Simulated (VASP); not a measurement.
# SnAs (Fm-3m) in VASP: band structure with PBE0

Aim: the band structure of SnAs with PBE0.

Program: VASP 6.6.1. These are calculated values, not measurements. Logs are shortened: lines on timing, memory, paths and dates and some standing lists are left out, and cuts for length are marked.

## 1. The structure

It takes space group Fm-3m (No. 225, cubic). Conventional cell: a = 5.717 Å, b = 5.717 Å, c = 5.717 Å, α = 90.00°, β = 90.00°, γ = 90.00°. Around Sn (site symmetry m-3m) lie 6 As at 2.86 Å. As (site symmetry m-3m) has 6 Sn at 2.86 Å as nearest neighbours.

## 2. Band structure, PBE0

The input, POSCAR:

```
SnAs                                    
1.0
   -0.0000000000      2.8585457537      2.8585457537
    2.8585457537      0.0000000000      2.8585457537
    2.8585457537      2.8585457537      0.0000000000
  Sn              As            
     1     1
Direct
     0.0000000000000000    0.0000000000000000    0.0000000000000000
     0.5000000000000000    0.5000000000000000    0.5000000000000000
```

The input, INCAR.step1:

```
SYSTEM = SnAs
  ALGO = Normal
  EDIFF = 1E-5
  ENCUT = 520
  GGA = PE
  ISIF = 2
  ISMEAR = 0
  KPAR = 4
  LASPH = .True.
  LCHARG = .False.
  LREAL = .False.
  LWAVE = .True.
  NBANDS = 16
  NELM = 60
  PREC = Accurate
  SIGMA = 0.02
```

The input, INCAR.step2:

```
SYSTEM = SnAs
  AEXX = 0.25
  ALGO = Normal
  EDIFF = 1E-7
  ENCUT = 520
  GGA = PE
  HFRCUT = -1
  ISIF = 2
  ISMEAR = 0
  ISTART = 1
  KPAR = 4
  LASPH = .True.
  LCHARG = .False.
  LHFCALC = .True.
  LREAL = .False.
  LWAVE = .False.
  NBANDS = 16
  NELM = 60
  PREC = Accurate
  PRECFOCK = Fast
  SIGMA = 0.02
```

The input, KPOINTS:

```
k-points
0
Gamma
  6 6 6
  0 0 0
```

The input, KPOINTS_OPT:

```
path GXWKGLUWLK,UX
10
line-mode
reciprocal
 0.0000000000  0.0000000000  0.0000000000  G
 0.5000000000  0.0000000000  0.5000000000  X

 0.5000000000  0.0000000000  0.5000000000  X
 0.5000000000  0.2500000000  0.7500000000  W

 0.5000000000  0.2500000000  0.7500000000  W
 0.3750000000  0.3750000000  0.7500000000  K

 0.3750000000  0.3750000000  0.7500000000  K
 0.0000000000  0.0000000000  0.0000000000  G

 0.0000000000  0.0000000000  0.0000000000  G
 0.5000000000  0.5000000000  0.5000000000  L

 0.5000000000  0.5000000000  0.5000000000  L
 0.6250000000  0.2500000000  0.6250000000  U

 0.6250000000  0.2500000000  0.6250000000  U
 0.5000000000  0.2500000000  0.7500000000  W

 0.5000000000  0.2500000000  0.7500000000  W
 0.5000000000  0.5000000000  0.5000000000  L

 0.5000000000  0.5000000000  0.5000000000  L
 0.3750000000  0.3750000000  0.7500000000  K

 0.6250000000  0.2500000000  0.6250000000  U
 0.5000000000  0.0000000000  0.5000000000  X
```

Potentials or basis: VASP PAW PBE potentials, release 64 (Sn_d, As).

Started as:

```sh
cat potpaw_PBE.64/Sn_d/POTCAR potpaw_PBE.64/As/POTCAR > POTCAR
cp INCAR.step1 INCAR
mpirun -np 4 vasp_std > vasp.out
cp INCAR.step2 INCAR
mpirun -np 4 vasp_std > vasp.out
```

OUTCAR:

```text
SYSTEM = SnAs
   AEXX = 0.25
   EDIFF = 1E-7
   ENCUT = 520
   GGA = PE
   ISIF = 2
   ISMEAR = 0
   ISTART = 1
   LASPH = .True.
   LHFCALC = .True.
   LREAL = .False.
   NELM = 60
   PREC = Accurate
   PRECFOCK = Fast

 ion  position               nearest neighbor table
   1  0.000  0.000  0.000-   2 2.86   2 2.86   2 2.86   2 2.86   2 2.86   2 2.86
   2  0.500  0.500  0.500-   1 2.86   1 2.86   1 2.86   1 2.86   1 2.86   1 2.86

  LATTYP: Found a face centered cubic cell.
 ALAT       =     5.7170915074

  Lattice vectors:

 A1 = (   0.0000000000,   2.8585457537,   2.8585457537)
 A2 = (   2.8585457537,   0.0000000000,   2.8585457537)
 A3 = (   2.8585457537,   2.8585457537,   0.0000000000)

Analysis of symmetry for initial positions (statically):
=====================================================================
 Subroutine PRICEL returns:
 Original cell was already a primitive cell.

 Routine SETGRP: Setting up the symmetry group for a
 face centered cubic supercell.

 Subroutine GETGRP returns: Found 48 space group operations
 (whereof 48 operations were pure point group operations)
 out of a pool of 48 trial point group operations.

The static configuration has the point symmetry O_h .

Analysis of symmetry for dynamics (positions and initial velocities):
=====================================================================
 Subroutine PRICEL returns:
 Original cell was already a primitive cell.

 Routine SETGRP: Setting up the symmetry group for a
 face centered cubic supercell.

 Subroutine GETGRP returns: Found 48 space group operations
 (whereof 48 operations were pure point group operations)
 out of a pool of 48 trial point group operations.

The dynamic configuration has the point symmetry O_h .

 Subroutine INISYM returns: Found 48 space group operations
 (whereof 48 operations are pure point group operations),
 and found     1 'primitive' translations

----------------------------------------------------------------------------------------

                                     Primitive cell

  volume of cell :      46.7160

  direct lattice vectors                    reciprocal lattice vectors
     0.000000000  2.858545754  2.858545754    -0.174914115  0.174914115  0.174914115
     2.858545754  0.000000000  2.858545754     0.174914115 -0.174914115  0.174914115
     2.858545754  2.858545754  0.000000000     0.174914115  0.174914115 -0.174914115

  length of vectors
     4.042594174  4.042594174  4.042594174     0.302960134  0.302960134  0.302960134

  position of ions in fractional coordinates (direct lattice)
     0.000000000  0.000000000  0.000000000
     0.500000000  0.500000000  0.500000000

  ion indices of the primitive-cell ions
   primitive index   ion index
                 1           1
                 2           2

----------------------------------------------------------------------------------------

 KPOINTS: k-points

Automatic generation of k-mesh.
 Grid dimensions read from file:
 generate k-points for:    6    6    6

 Generating k-lattice:

  Cartesian coordinates                     Fractional coordinates (reciprocal lattice)
    -0.029152352  0.029152352  0.029152352     0.166666667  0.000000000  0.000000000
     0.029152352 -0.029152352  0.029152352     0.000000000  0.166666667  0.000000000
     0.029152352  0.029152352 -0.029152352     0.000000000  0.000000000  0.166666667

  Length of vectors
     0.050493356  0.050493356  0.050493356

  Shift w.r.t. Gamma in fractional coordinates (k-lattice)
     0.000000000  0.000000000  0.000000000

 Subroutine IBZKPT returns following result:
 ===========================================

 Found     16 irreducible k-points:

 Following reciprocal coordinates:
            Coordinates               Weight
  0.000000  0.000000  0.000000      1.000000
  0.166667  0.000000  0.000000      8.000000
  0.333333  0.000000  0.000000      8.000000
  0.500000  0.000000  0.000000      4.000000
  0.166667  0.166667  0.000000      6.000000
  0.333333  0.166667  0.000000     24.000000
[... 8 lines left out ...]
 -0.333333  0.333333  0.166667     24.000000
 -0.333333  0.500000  0.166667     12.000000
   k-points           NKPTS =     16   k-points in BZ     NKDIM =    216   number of bands    NBANDS=     16
   number of dos      NEDOS =    301   number of ions     NIONS =      2
   total plane-waves  NPLWV =  27000
   dimension x,y,z NGX =    30 NGY =   30 NGZ =   30
   dimension x,y,z NGXF=    60 NGYF=   60 NGZF=   60
   ions per type =               1   1
   NGX,Y,Z   is equivalent  to a cutoff of  12.34, 12.34, 12.34 a.u.
   NGXF,Y,Z  is equivalent  to a cutoff of  24.67, 24.67, 24.67 a.u.
 SYSTEM =  SnAs
   PREC   = accura    normal or accurate (medium, high low for compatibility)
   ISTART =      1    job   : 0-new  1-cont  2-samecut
   ICHARG =      0    charge: 1-file 2-atom 10-const
   ISPIN  =      1    spin polarized calculation?
   LNONCOLLINEAR =      F non collinear calculations
   LSORBIT =      F    spin-orbit coupling
   LASPH  =      T    aspherical Exc in radial PAW
   ENCUT  =  520.0 eV  38.22 Ry    6.18 a.u.   7.52  7.52  7.52*2*pi/ulx,y,z
   NELM   =     60;   NELMIN=  2; NELMDL=  0     # of ELM steps
   EDIFF  = 0.1E-06   stopping-criterion for ELM
   LREAL  =      F    real-space projection
   EDIFFG = 0.1E-05   stopping-criterion for IOM
   NSW    =      0    number of steps for IOM
   IBRION =     -1    ionic relax: 0-MD 1-quasi-New 2-CG
   NFREE  =      0    steps in history (QN), initial steepest desc. (CG)
   ISIF   =      2    stress and relaxation
   ISYM   =      3    0-nonsym 1-usesym 2-fastsym
   POTIM  = 0.5000    time-step for ionic-motion
   TEBEG  =    0.0;   TEEND  =   0.0 temperature during run
   PSTRESS=    0.0 pullay stress
   NELECT =      19.0000    total number of electrons
   NUPDOWN=      -1.0000    fix difference up-down
   EMIN   =  10.00;   EMAX   =-10.00  energy-range for DOS
   EFERMI =   0.00;   METHOD = LEGACY
   ISMEAR =     0;   SIGMA  =   0.02  broadening in eV -4-tet -1-fermi 0-gaus
   EFERMI_NEDOS =   21; number of points for ismear=-14 and -15
   IALGO  =     38    algorithm
   IMIX   =      1    mixing-type and parameters
     AMIX     =   0.40;   BMIX     =  1.00
     AMIX_MAG =   1.60;   BMIX_MAG =  1.00
  volume/ion in A,a.u.               =      23.36       157.63
  Fermi-wavevector in a.u.,A,eV,Ry     =   1.212935  2.292115 20.017047  1.471211
  Thomas-Fermi vector in A             =   2.348403
   LORBIT       =      0    0 simple, 1 ext, 2 COOP (PROOUT), +10 PAW based schemes
   GGA     = PE    functional components
   LHFCALC =     T    Hartree Fock is set to
   PRECFOCK=fast      Normal, Fast or Accurate (Low or Medium for compatibility)
   ENCUT4O =  -1.0   cutoff for four orbital integrals eV
   NKREDX  =     1    reduce k-point grid by
   NKREDY  =     1    reduce k-point grid by
   NKREDZ  =     1    reduce k-point grid by
   AEXX    =    0.2500 exact exchange contribution
   HFSCREEN=    0.0000 screening length (either q_TF or 0.3 A-1)
   HFSCREENC=   0.0000 screening length for correlation (either q_TF or 0.3 A-1)
   ENCUTFOCK=  -1.0 apply spherical cutoff to Coloumb kernel
   IVDW    =     0    specifies the selected vdW correction
   LEPSILON=     F    determine dielectric tensor
   LRPA    =     F    only Hartree local field effects (RPA)
 non-spin polarized calculation
 Gauss-broadening in eV      SIGMA  =   0.02
  energy-cutoff  :      520.00
  volume of cell :       46.72
 maximum number of plane-waves:      1278
  NGX = 18; NGY = 18; NGZ = 18

 number of electron      18.9999990 magnetization

 Free energy of the ion-electron system (eV)
  ---------------------------------------------------
  ext. energy  EPLUGINS =         0.00000000
  ---------------------------------------------------
  free energy    TOTEN  =       -11.13438747 eV

  energy without entropy =      -11.13390566  energy(sigma->0) =      -11.13414657

 E-fermi :   6.9110     XC(G=0):  -8.1744

 val. band max:        6.2745790341   @ k =   0.5000   0.1667   0.0000
 cond. band min:       6.9306005516   @ k =   0.5000   0.3333   0.1667
 fundamental gap:      0.6560215175
 Fermi energy:         6.9110420610

 k-point     1 :       0.0000    0.0000    0.0000
  band No.  band energies     occupation
      1     -17.3488      2.00000
      2     -17.3488      2.00000
      3     -17.3306      2.00000
      4     -17.3306      2.00000
      5     -17.3306      2.00000
      6      -8.2951      2.00000
[... 8 lines left out ...]
     15      13.8523      0.00000
     16      13.8523      0.00000

 k-point     2 :       0.1667    0.0000    0.0000
  band No.  band energies     occupation
      1     -17.3525      2.00000
      2     -17.3525      2.00000
      3     -17.3287      2.00000
      4     -17.3248      2.00000
      5     -17.3248      2.00000
      6      -7.8562      2.00000
[... 8 lines left out ...]
     15      14.6564      0.00000
     16      14.6564      0.00000

 k-point     3 :       0.3333    0.0000    0.0000
  band No.  band energies     occupation
      1     -17.3613      2.00000
      2     -17.3613      2.00000
      3     -17.3279      2.00000
      4     -17.3140      2.00000
      5     -17.3140      2.00000
      6      -6.8624      2.00000
[... 8 lines left out ...]
     15      16.6763      0.00000
     16      16.6763      0.00000

 k-point     4 :       0.5000    0.0000    0.0000
  band No.  band energies     occupation
      1     -17.3650      2.00000
      2     -17.3650      2.00000
      3     -17.3266      2.00000
      4     -17.3078      2.00000
      5     -17.3078      2.00000
      6      -5.9135      2.00000
[... 8 lines left out ...]
     15      19.1468      0.00000
     16      19.1468      0.00000
[... 172 lines left out ...]
 k-point    14 :       0.5000    0.3333    0.1667
  band No.  band energies     occupation
      1     -17.3793      2.00000
      2     -17.3500      2.00000
      3     -17.3298      2.00000
      4     -17.3106      2.00000
      5     -17.3060      2.00000
      6      -6.0161      2.00000
[... 8 lines left out ...]
     15      18.7191      0.00000
     16      18.8189      0.00000

 k-point    15 :      -0.3333    0.3333    0.1667
  band No.  band energies     occupation
      1     -17.3810      2.00000
      2     -17.3532      2.00000
      3     -17.3214      2.00000
      4     -17.3179      2.00000
      5     -17.3016      2.00000
      6      -5.3077      2.00000
[... 8 lines left out ...]
     15      16.0941      0.00000
     16      20.6337      0.00000

 k-point    16 :      -0.3333    0.5000    0.1667
  band No.  band energies     occupation
      1     -17.3918      2.00000
      2     -17.3448      2.00000
      3     -17.3321      2.00000
      4     -17.3089      2.00000
      5     -17.2973      2.00000
      6      -5.1103      2.00000
[... 8 lines left out ...]
     15      18.3101      0.00000
     16      21.2695      0.00000

------------------------ aborting loop because EDIFF is reached ----------------------------------------

  FORCE on cell =-STRESS in cart. coord.  units (eV):
  Direction    XX          YY          ZZ          XY          YZ          ZX
  --------------------------------------------------------------------------------------
  -------------------------------------------------------------------------------------
  Total       -0.0692024     -0.0692024     -0.0692024     -0.0000000     -0.0000000      0.0000000
  in kB       -2.3733763     -2.3733763     -2.3733763     -0.0000000     -0.0000000      0.0000000
  external PRESSURE =      -2.3733763 kB  Pullay stress =       0.0000000 kB

 VOLUME and BASIS-vectors are now :
 -----------------------------------------------------------------------------
  energy-cutoff  :      520.00
  volume of cell :       46.72
      direct lattice vectors                 reciprocal lattice vectors
     0.000000000  2.858545754  2.858545754    -0.174914115  0.174914115  0.174914115
     2.858545754  0.000000000  2.858545754     0.174914115 -0.174914115  0.174914115
     2.858545754  2.858545754  0.000000000     0.174914115  0.174914115 -0.174914115

 POSITION                                       TOTAL-FORCE (eV/Angst)
 -----------------------------------------------------------------------------------
      0.00000      0.00000      0.00000         0.000000      0.000000      0.000000
      2.85855      2.85855      2.85855         0.000000      0.000000      0.000000
 -----------------------------------------------------------------------------------
    total drift:                               -0.000000      0.000000      0.000000

  FREE ENERGIE OF THE ION-ELECTRON SYSTEM (eV)
  ---------------------------------------------------
  free  energy   TOTEN  =       -11.1343874749 eV

  energy  without entropy=      -11.1339056592  energy(sigma->0) =      -11.13414657
```

It took 32 min on 4 MPI ranks of Intel Xeon Platinum 8488C (Sapphire Rapids), shared host; peak memory 0.27 GiB.

What came out:

| Item | Value |
| --- | --- |
| Free energy | -11.1344 eV |
| Pressure | -0.2 GPa |
| Band gap along the path | none (metal or under the smearing width) |

Levels at the corners of the path, in eV from the Fermi level:
| point | band 6 | band 7 | band 8 | band 9 | band 10 | band 11 | band 12 | band 13 | band 14 | band 15 |
| --- | --- | --- | --- | --- | --- | --- | --- | --- | --- | --- |
| Γ | -15.21 | -2.68 | -1.63 | -1.63 | -1.63 | 6.68 | 6.68 | 6.68 | 6.94 | 6.94 |
| X | -12.17 | -7.00 | -6.37 | -4.16 | -4.16 | 3.41 | 8.95 | 8.95 | 10.55 | 12.90 |
| X | -12.17 | -7.00 | -6.37 | -4.16 | -4.16 | 3.41 | 8.95 | 8.95 | 10.55 | 12.90 |
| W | -11.95 | -8.19 | -5.86 | -5.86 | 1.23 | 2.88 | 7.00 | 7.00 | 10.31 | 10.31 |
| W | -11.95 | -8.19 | -5.86 | -5.86 | 1.23 | 2.88 | 7.00 | 7.00 | 10.31 | 10.31 |
| K | -12.10 | -8.39 | -6.44 | -3.41 | -2.24 | 5.44 | 6.10 | 7.35 | 9.02 | 11.65 |
| K | -12.10 | -8.39 | -6.44 | -3.41 | -2.24 | 5.44 | 6.10 | 7.35 | 9.02 | 11.65 |
| Γ | -15.21 | -2.68 | -1.63 | -1.63 | -1.63 | 6.68 | 6.68 | 6.68 | 6.94 | 6.94 |
| Γ | -15.21 | -2.68 | -1.63 | -1.63 | -1.63 | 6.68 | 6.68 | 6.68 | 6.94 | 6.94 |
| L | -12.82 | -9.87 | -1.08 | -1.08 | 1.56 | 1.93 | 1.93 | 3.22 | 11.12 | 12.24 |
| L | -12.82 | -9.87 | -1.08 | -1.08 | 1.56 | 1.93 | 1.93 | 3.22 | 11.12 | 12.24 |
| U | -12.10 | -8.39 | -6.44 | -3.41 | -2.24 | 5.44 | 6.10 | 7.35 | 9.02 | 11.65 |
| U | -12.10 | -8.39 | -6.44 | -3.41 | -2.24 | 5.44 | 6.10 | 7.35 | 9.02 | 11.65 |
| W | -11.95 | -8.19 | -5.86 | -5.86 | 1.23 | 2.88 | 7.00 | 7.00 | 10.31 | 10.31 |
| W | -11.95 | -8.19 | -5.86 | -5.86 | 1.23 | 2.88 | 7.00 | 7.00 | 10.31 | 10.31 |
| L | -12.82 | -9.87 | -1.08 | -1.08 | 1.56 | 1.93 | 1.93 | 3.22 | 11.12 | 12.24 |
| L | -12.82 | -9.87 | -1.08 | -1.08 | 1.56 | 1.93 | 1.93 | 3.22 | 11.12 | 12.24 |
| K | -12.10 | -8.39 | -6.44 | -3.41 | -2.24 | 5.44 | 6.10 | 7.35 | 9.02 | 11.65 |
| U | -12.10 | -8.39 | -6.44 | -3.41 | -2.24 | 5.44 | 6.10 | 7.35 | 9.02 | 11.65 |
| X | -12.17 | -7.00 | -6.37 | -4.16 | -4.16 | 3.41 | 8.95 | 8.95 | 10.55 | 12.90 |

Caveat: the PAW data sets were made with another functional, which shifts forces and pressure a little; spin-orbit coupling is left out, which moves the levels of the heavy elements.
